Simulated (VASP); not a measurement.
# Cd3Ni (Pm-3m) in VASP: relaxation of volume and atoms at fixed shape with PBEsol+D3(BJ)

Aim: the relaxation of volume and atoms at fixed shape of Cd3Ni with PBEsol+D3(BJ).

All numbers are computed with VASP 6.6.1; they aren't measurements. Logs are shortened: lines on timing, memory, paths and dates and some standing lists are left out, and cuts for length are marked.

## Step 1: The cell of the first run

The structure is cubic, space group Pm-3m (No. 221). Conventional cell: a = 4.180 Å, b = 4.180 Å, c = 4.180 Å, α = 90.00°, β = 90.00°, γ = 90.00°. Cd (site symmetry 4/mmm) has 8 Cd at 2.96 Å and 4 Ni at 2.96 Å within 3.9 Å. Within 3.9 Å of Ni (site symmetry m-3m) lie 12 Cd at 2.96 Å.

## Step 2: Relaxation of volume and atoms at fixed shape, PBEsol+D3(BJ), collinear spin, ferromagnetic start

The input, INCAR:

```
ALGO = Normal
EDIFF = 1E-7
EDIFFG = -0.01
ENCUT = 690
GGA = PS
GGA_COMPAT = False
IBRION = 2
ISIF = 8
ISMEAR = -1
ISPIN = 2
IVDW = 12
LASPH = True
LCHARG = False
LMAXMIX = 4
LORBIT = 11
LREAL = False
LWAVE = False
MAGMOM = 0 0 0 1.5
NELM = 200
NELMIN = 4
NSW = 80
PREC = Accurate
SIGMA = 0.1
```

The input, KPOINTS:

```
k-points
0
Gamma
  6 6 6
```

The input, POSCAR:

```
Cd3Ni
1.0
    4.1801070000      0.0000000000      0.0000000000
    0.0000000000      4.1801070000      0.0000000000
    0.0000000000      0.0000000000      4.1801070000
Cd Ni
3 1
Direct
    0.0000000000      0.5000000000      0.5000000000
    0.5000000000      0.0000000000      0.5000000000
    0.5000000000      0.5000000000      0.0000000000
    0.0000000000      0.0000000000      0.0000000000
```

Potentials or basis: VASP PAW PBE potentials, release 64 (Cd_sv_GW, Ni_sv_GW).

Run with:

```
> cat potpaw_PBE.64/Cd_sv_GW/POTCAR potpaw_PBE.64/Ni_sv_GW/POTCAR > POTCAR
> mpirun -np 1 vasp_std > vasp.out
```

OUTCAR:

```text
EDIFF = 1E-7
   EDIFFG = -0.01
   ENCUT = 690
   GGA = PS
   IBRION = 2
   ISIF = 8
   ISMEAR = -1
   ISPIN = 2
   IVDW = 12
   LASPH = True
   LORBIT = 11
   LREAL = False
   NELM = 200
   NELMIN = 4
   NSW = 80
   PREC = Accurate
 IVDW          = 12

 ion  position               nearest neighbor table
   1  0.000  0.500  0.500-
   2  0.500  0.000  0.500-
   3  0.500  0.500  0.000-
   4  0.000  0.000  0.000-

  LATTYP: Found a simple cubic cell.
 ALAT       =     4.1801070000

  Lattice vectors:

 A1 = (   4.1801070000,   0.0000000000,   0.0000000000)
 A2 = (   0.0000000000,   4.1801070000,   0.0000000000)
 A3 = (   0.0000000000,   0.0000000000,   4.1801070000)

Analysis of symmetry for initial positions (statically):
=====================================================================
 Subroutine PRICEL returns:
 Original cell was already a primitive cell.

 Routine SETGRP: Setting up the symmetry group for a
 simple cubic supercell.

 Subroutine GETGRP returns: Found 48 space group operations
 (whereof 48 operations were pure point group operations)
 out of a pool of 48 trial point group operations.

The static configuration has the point symmetry O_h .

Analysis of symmetry for dynamics (positions and initial velocities):
=====================================================================
 Subroutine PRICEL returns:
 Original cell was already a primitive cell.

 Routine SETGRP: Setting up the symmetry group for a
 simple cubic supercell.

 Subroutine GETGRP returns: Found 48 space group operations
 (whereof 48 operations were pure point group operations)
 out of a pool of 48 trial point group operations.

The dynamic configuration has the point symmetry O_h .

Analysis of structural, dynamic, and magnetic symmetry:
=====================================================================
 Subroutine PRICEL returns:
 Original cell was already a primitive cell.

 Routine SETGRP: Setting up the symmetry group for a
 simple cubic supercell.

 Subroutine GETGRP returns: Found 48 space group operations
 (whereof 48 operations were pure point group operations)
 out of a pool of 48 trial point group operations.

The overall configuration has the point symmetry O_h .

 Subroutine INISYM returns: Found 48 space group operations
 (whereof 48 operations are pure point group operations),
 and found     1 'primitive' translations

----------------------------------------------------------------------------------------

                                     Primitive cell

  volume of cell :      73.0402

  direct lattice vectors                    reciprocal lattice vectors
     4.180107000  0.000000000  0.000000000     0.239228326  0.000000000  0.000000000
     0.000000000  4.180107000  0.000000000     0.000000000  0.239228326  0.000000000
     0.000000000  0.000000000  4.180107000     0.000000000  0.000000000  0.239228326

  length of vectors
     4.180107000  4.180107000  4.180107000     0.239228326  0.239228326  0.239228326

  position of ions in fractional coordinates (direct lattice)
     0.000000000  0.500000000  0.500000000
     0.500000000  0.000000000  0.500000000
     0.500000000  0.500000000  0.000000000
     0.000000000  0.000000000  0.000000000

  ion indices of the primitive-cell ions
   primitive index   ion index
                 1           1
                 2           2
                 3           3
                 4           4

----------------------------------------------------------------------------------------

 KPOINTS: k-points

Automatic generation of k-mesh.
 Grid dimensions read from file:
 generate k-points for:    6    6    6

 Generating k-lattice:

  Cartesian coordinates                     Fractional coordinates (reciprocal lattice)
     0.039871388  0.000000000  0.000000000     0.166666667  0.000000000  0.000000000
     0.000000000  0.039871388  0.000000000     0.000000000  0.166666667  0.000000000
     0.000000000  0.000000000  0.039871388     0.000000000  0.000000000  0.166666667

  Length of vectors
     0.039871388  0.039871388  0.039871388

  Shift w.r.t. Gamma in fractional coordinates (k-lattice)
     0.000000000  0.000000000  0.000000000

 Subroutine IBZKPT returns following result:
 ===========================================

 Found     20 irreducible k-points:

 Following reciprocal coordinates:
            Coordinates               Weight
  0.000000  0.000000  0.000000      1.000000
  0.166667  0.000000  0.000000      6.000000
  0.333333  0.000000  0.000000      6.000000
  0.500000  0.000000  0.000000      3.000000
  0.166667  0.166667  0.000000     12.000000
  0.333333  0.166667  0.000000     24.000000
[... 12 lines left out ...]
  0.500000  0.500000  0.333333      6.000000
  0.500000  0.500000  0.500000      1.000000
   k-points           NKPTS =     20   k-points in BZ     NKDIM =     20   number of bands    NBANDS=     47
   number of dos      NEDOS =    301   number of ions     NIONS =      4
   total plane-waves  NPLWV =  46656
   dimension x,y,z NGX =    36 NGY =   36 NGZ =   36
   dimension x,y,z NGXF=    72 NGYF=   72 NGZF=   72
   ions per type =               3   1
   NGX,Y,Z   is equivalent  to a cutoff of  14.32, 14.32, 14.32 a.u.
   NGXF,Y,Z  is equivalent  to a cutoff of  28.63, 28.63, 28.63 a.u.
 SYSTEM =  unknown system
   PREC   = accura    normal or accurate (medium, high low for compatibility)
   ISTART =      0    job   : 0-new  1-cont  2-samecut
   ICHARG =      2    charge: 1-file 2-atom 10-const
   ISPIN  =      2    spin polarized calculation?
   LNONCOLLINEAR =      F non collinear calculations
   LSORBIT =      F    spin-orbit coupling
   LASPH  =      T    aspherical Exc in radial PAW
   ENCUT  =  690.0 eV  50.71 Ry    7.12 a.u.   8.95  8.95  8.95*2*pi/ulx,y,z
   NELM   =    200;   NELMIN=  4; NELMDL= -5     # of ELM steps
   EDIFF  = 0.1E-06   stopping-criterion for ELM
   LREAL  =      F    real-space projection
   EDIFFG = -.1E-01   stopping-criterion for IOM
   NSW    =     80    number of steps for IOM
   IBRION =      2    ionic relax: 0-MD 1-quasi-New 2-CG
   NFREE  =      1    steps in history (QN), initial steepest desc. (CG)
   ISIF   =      8    stress and relaxation
   ISYM   =      2    0-nonsym 1-usesym 2-fastsym
   POTIM  = 0.5000    time-step for ionic-motion
   TEBEG  =    0.0;   TEEND  =   0.0 temperature during run
   PSTRESS=    0.0 pullay stress
   NELECT =      78.0000    total number of electrons
   NUPDOWN=      -1.0000    fix difference up-down
   EMIN   =  10.00;   EMAX   =-10.00  energy-range for DOS
   EFERMI =   0.00;   METHOD = LEGACY
   ISMEAR =    -1;   SIGMA  =   0.10  broadening in eV -4-tet -1-fermi 0-gaus
   EFERMI_NEDOS =   21; number of points for ismear=-14 and -15
   IALGO  =     38    algorithm
   IMIX   =      4    mixing-type and parameters
     AMIX     =   0.40;   BMIX     =  1.00
     AMIX_MAG =   1.60;   BMIX_MAG =  1.00
  volume/ion in A,a.u.               =      18.26       123.22
  Fermi-wavevector in a.u.,A,eV,Ry     =   1.673346  3.162165 38.097474  2.800085
  Thomas-Fermi vector in A             =   2.758333
   LORBIT       =     11    0 simple, 1 ext, 2 COOP (PROOUT), +10 PAW based schemes
   GGA     = PS    functional components
   LHFCALC =     F    Hartree Fock is set to
   AEXX    =    0.0000 exact exchange contribution
   IVDW    =    12    specifies the selected vdW correction
   LEPSILON=     F    determine dielectric tensor
   LRPA    =     F    only Hartree local field effects (RPA)
 conjugate gradient relaxation of ions
 spin polarized calculation
  energy-cutoff  :      690.00
  volume of cell :       73.04
 maximum number of plane-waves:      3028
 NGX is ok and might be reduce to    36
   NGX = 17   NGY = 17   NGZ = 17

--------------------------------------- Ionic step        1  -------------------------------------------

 number of electron      78.0000011 magnetization       0.0007056

 number of electron      78.0000011 magnetization      -0.0000309

 Free energy of the ion-electron system (eV)
  ---------------------------------------------------
  ext. energy  EPLUGINS =         0.00000000
  ---------------------------------------------------
  free energy    TOTEN  =       -10.57881067 eV

  energy without entropy =      -10.53165200  energy(sigma->0) =      -10.55523133

------------------------ aborting loop because EDIFF is reached ----------------------------------------

 Edisp (eV)   -1.71360

 E8    (eV) :    -1.1431

  FORCE on cell =-STRESS in cart. coord.  units (eV):
  Direction    XX          YY          ZZ          XY          YZ          ZX
  --------------------------------------------------------------------------------------
  -------------------------------------------------------------------------------------
  Total      -4.12289    -4.12289    -4.12289     0.00000    -0.00000     0.00000
  in kB     -90.43778   -90.43778   -90.43778     0.00000    -0.00000     0.00000
  external pressure =      -90.44 kB  Pullay stress =        0.00 kB

 VOLUME and BASIS-vectors are now :
 -----------------------------------------------------------------------------
  energy-cutoff  :      690.00
  volume of cell :       73.04
      direct lattice vectors                 reciprocal lattice vectors
     4.180107000  0.000000000  0.000000000     0.239228326  0.000000000  0.000000000
     0.000000000  4.180107000  0.000000000     0.000000000  0.239228326  0.000000000
     0.000000000  0.000000000  4.180107000     0.000000000  0.000000000  0.239228326
[... 98 lines left out ...]
  FREE ENERGIE OF THE ION-ELECTRON SYSTEM (eV)
  ---------------------------------------------------
  free  energy   TOTEN  =       -12.5276380503 eV

  energy  without entropy=      -12.4881037347  energy(sigma->0) =      -12.50787089

--------------------------------------- Ionic step        4  -------------------------------------------

 number of electron      77.9999963 magnetization       0.0000018

 number of electron      77.9999963 magnetization      -0.0000002

 Free energy of the ion-electron system (eV)
  ---------------------------------------------------
  ext. energy  EPLUGINS =         0.00000000
  ---------------------------------------------------
  free energy    TOTEN  =       -10.62875627 eV

  energy without entropy =      -10.58934217  energy(sigma->0) =      -10.60904922

 E-fermi :   8.0000     XC(G=0): -12.7745

 val. band max:        7.7432638623   @ k =   0.5000   0.3333   0.0000
 cond. band min:       8.0887022108   @ k =   0.3333   0.1667   0.0000
 fundamental gap:      0.3454383485
 Fermi energy:         8.0000078655

 spin component 1

 k-point     1 :       0.0000    0.0000    0.0000
  band No.  band energies     occupation
      1     -95.0766      1.00000
      2     -95.0640      1.00000
      3     -95.0640      1.00000
      4     -94.2869      1.00000
      5     -56.2108      1.00000
      6     -56.2108      1.00000
[... 989 lines left out ...]
     46      22.4617      0.00000
     47      22.4617      0.00000
 Fermi energy:         8.0000078655

 spin component 2

 k-point     1 :       0.0000    0.0000    0.0000
  band No.  band energies     occupation
      1     -95.0766      1.00000
      2     -95.0640      1.00000
      3     -95.0640      1.00000
      4     -94.2869      1.00000
      5     -56.2108      1.00000
      6     -56.2108      1.00000
[... 1015 lines left out ...]
 POSITION                                       TOTAL-FORCE (eV/Angst)
 -----------------------------------------------------------------------------------
      0.00000      2.01406      2.01406         0.000000      0.000000      0.000000
      2.01406      0.00000      2.01406         0.000000      0.000000      0.000000
      2.01406      2.01406      0.00000         0.000000      0.000000      0.000000
      0.00000      0.00000      0.00000         0.000000      0.000000      0.000000
 -----------------------------------------------------------------------------------
    total drift:                                0.000000      0.000000      0.000000

  FREE ENERGIE OF THE ION-ELECTRON SYSTEM (eV)
  ---------------------------------------------------
  free  energy   TOTEN  =       -12.5277058858 eV

  energy  without entropy=      -12.4882917807  energy(sigma->0) =      -12.50799883

 reached required accuracy - stopping structural energy minimisation

 total charge

# of ion       s       p       d       f       tot
--------------------------------------------------
    1        2.335   6.297   9.097   0.006  17.735
    2        2.335   6.297   9.097   0.006  17.735
    3        2.335   6.297   9.097   0.006  17.735
    4        2.175   6.164   7.954   0.001  16.294
--------------------------------------------------
tot          9.181  25.054  35.244   0.020  69.499

 magnetization (x)

# of ion       s       p       d       f       tot
--------------------------------------------------
    1        0.000   0.000   0.000  -0.000   0.000
    2        0.000   0.000   0.000  -0.000   0.000
    3        0.000   0.000   0.000  -0.000   0.000
    4        0.000  -0.000   0.000  -0.000   0.000
--------------------------------------------------
tot          0.000  -0.000   0.000  -0.000   0.000
```

It took 17 min on 1 thread of Intel Xeon Platinum 8259CL at 2.50GHz (Skylake/Cascade Lake), shared host; peak memory 0.39 GiB.

Results:

* Free energy: -12.5277 eV
* Relaxed volume: 16.34 Å³/atom
* Relaxed cell: a = 4.028 Å, b = 4.028 Å, c = 4.028 Å, α = 90.00°, β = 90.00°, γ = 90.00°
* Space group after relaxing (to 0.1 Å): Pm-3m (No. 221)
* Energy gained by relaxing: 58.8 meV/atom
* Ionic steps: 4
* Pressure after relaxing: 0.0 GPa
* Band gap on the k mesh: zero (filled and empty bands overlap)
* Net moment: 0.00 μB per cell
* Valence electrons inside the program's atomic spheres: Cd 17.73; Ni 16.29
* Dispersion energy per atom: -0.475 eV

The path:
```tsv
step	energy change (eV)	largest force (eV/Å)	pressure (GPa)	volume (Å³)
1	0.0000	0.0000	-9.04	73.04
2	-0.1918	0.0000	5.28	62.68
3	-0.2352	0.0000	-0.21	65.50
4	-0.2353	0.0000	0.04	65.36
```

Final structure:
```
Cd Ni
1.0
     4.02813    0.00000    0.00000
     0.00000    4.02813    0.00000
     0.00000    0.00000    4.02813
Cd Ni
3 1
Direct
  0.00000 0.50000 0.50000
  0.50000 0.00000 0.50000
  0.50000 0.50000 0.00000
  0.00000 0.00000 0.00000
```

Caveat: the moments typed at the start vanished in this run; the PAW data sets were made with another functional, which shifts forces and pressure a little.

The gap in the log of VASP goes by the Fermi energy; the results here count the filled bands.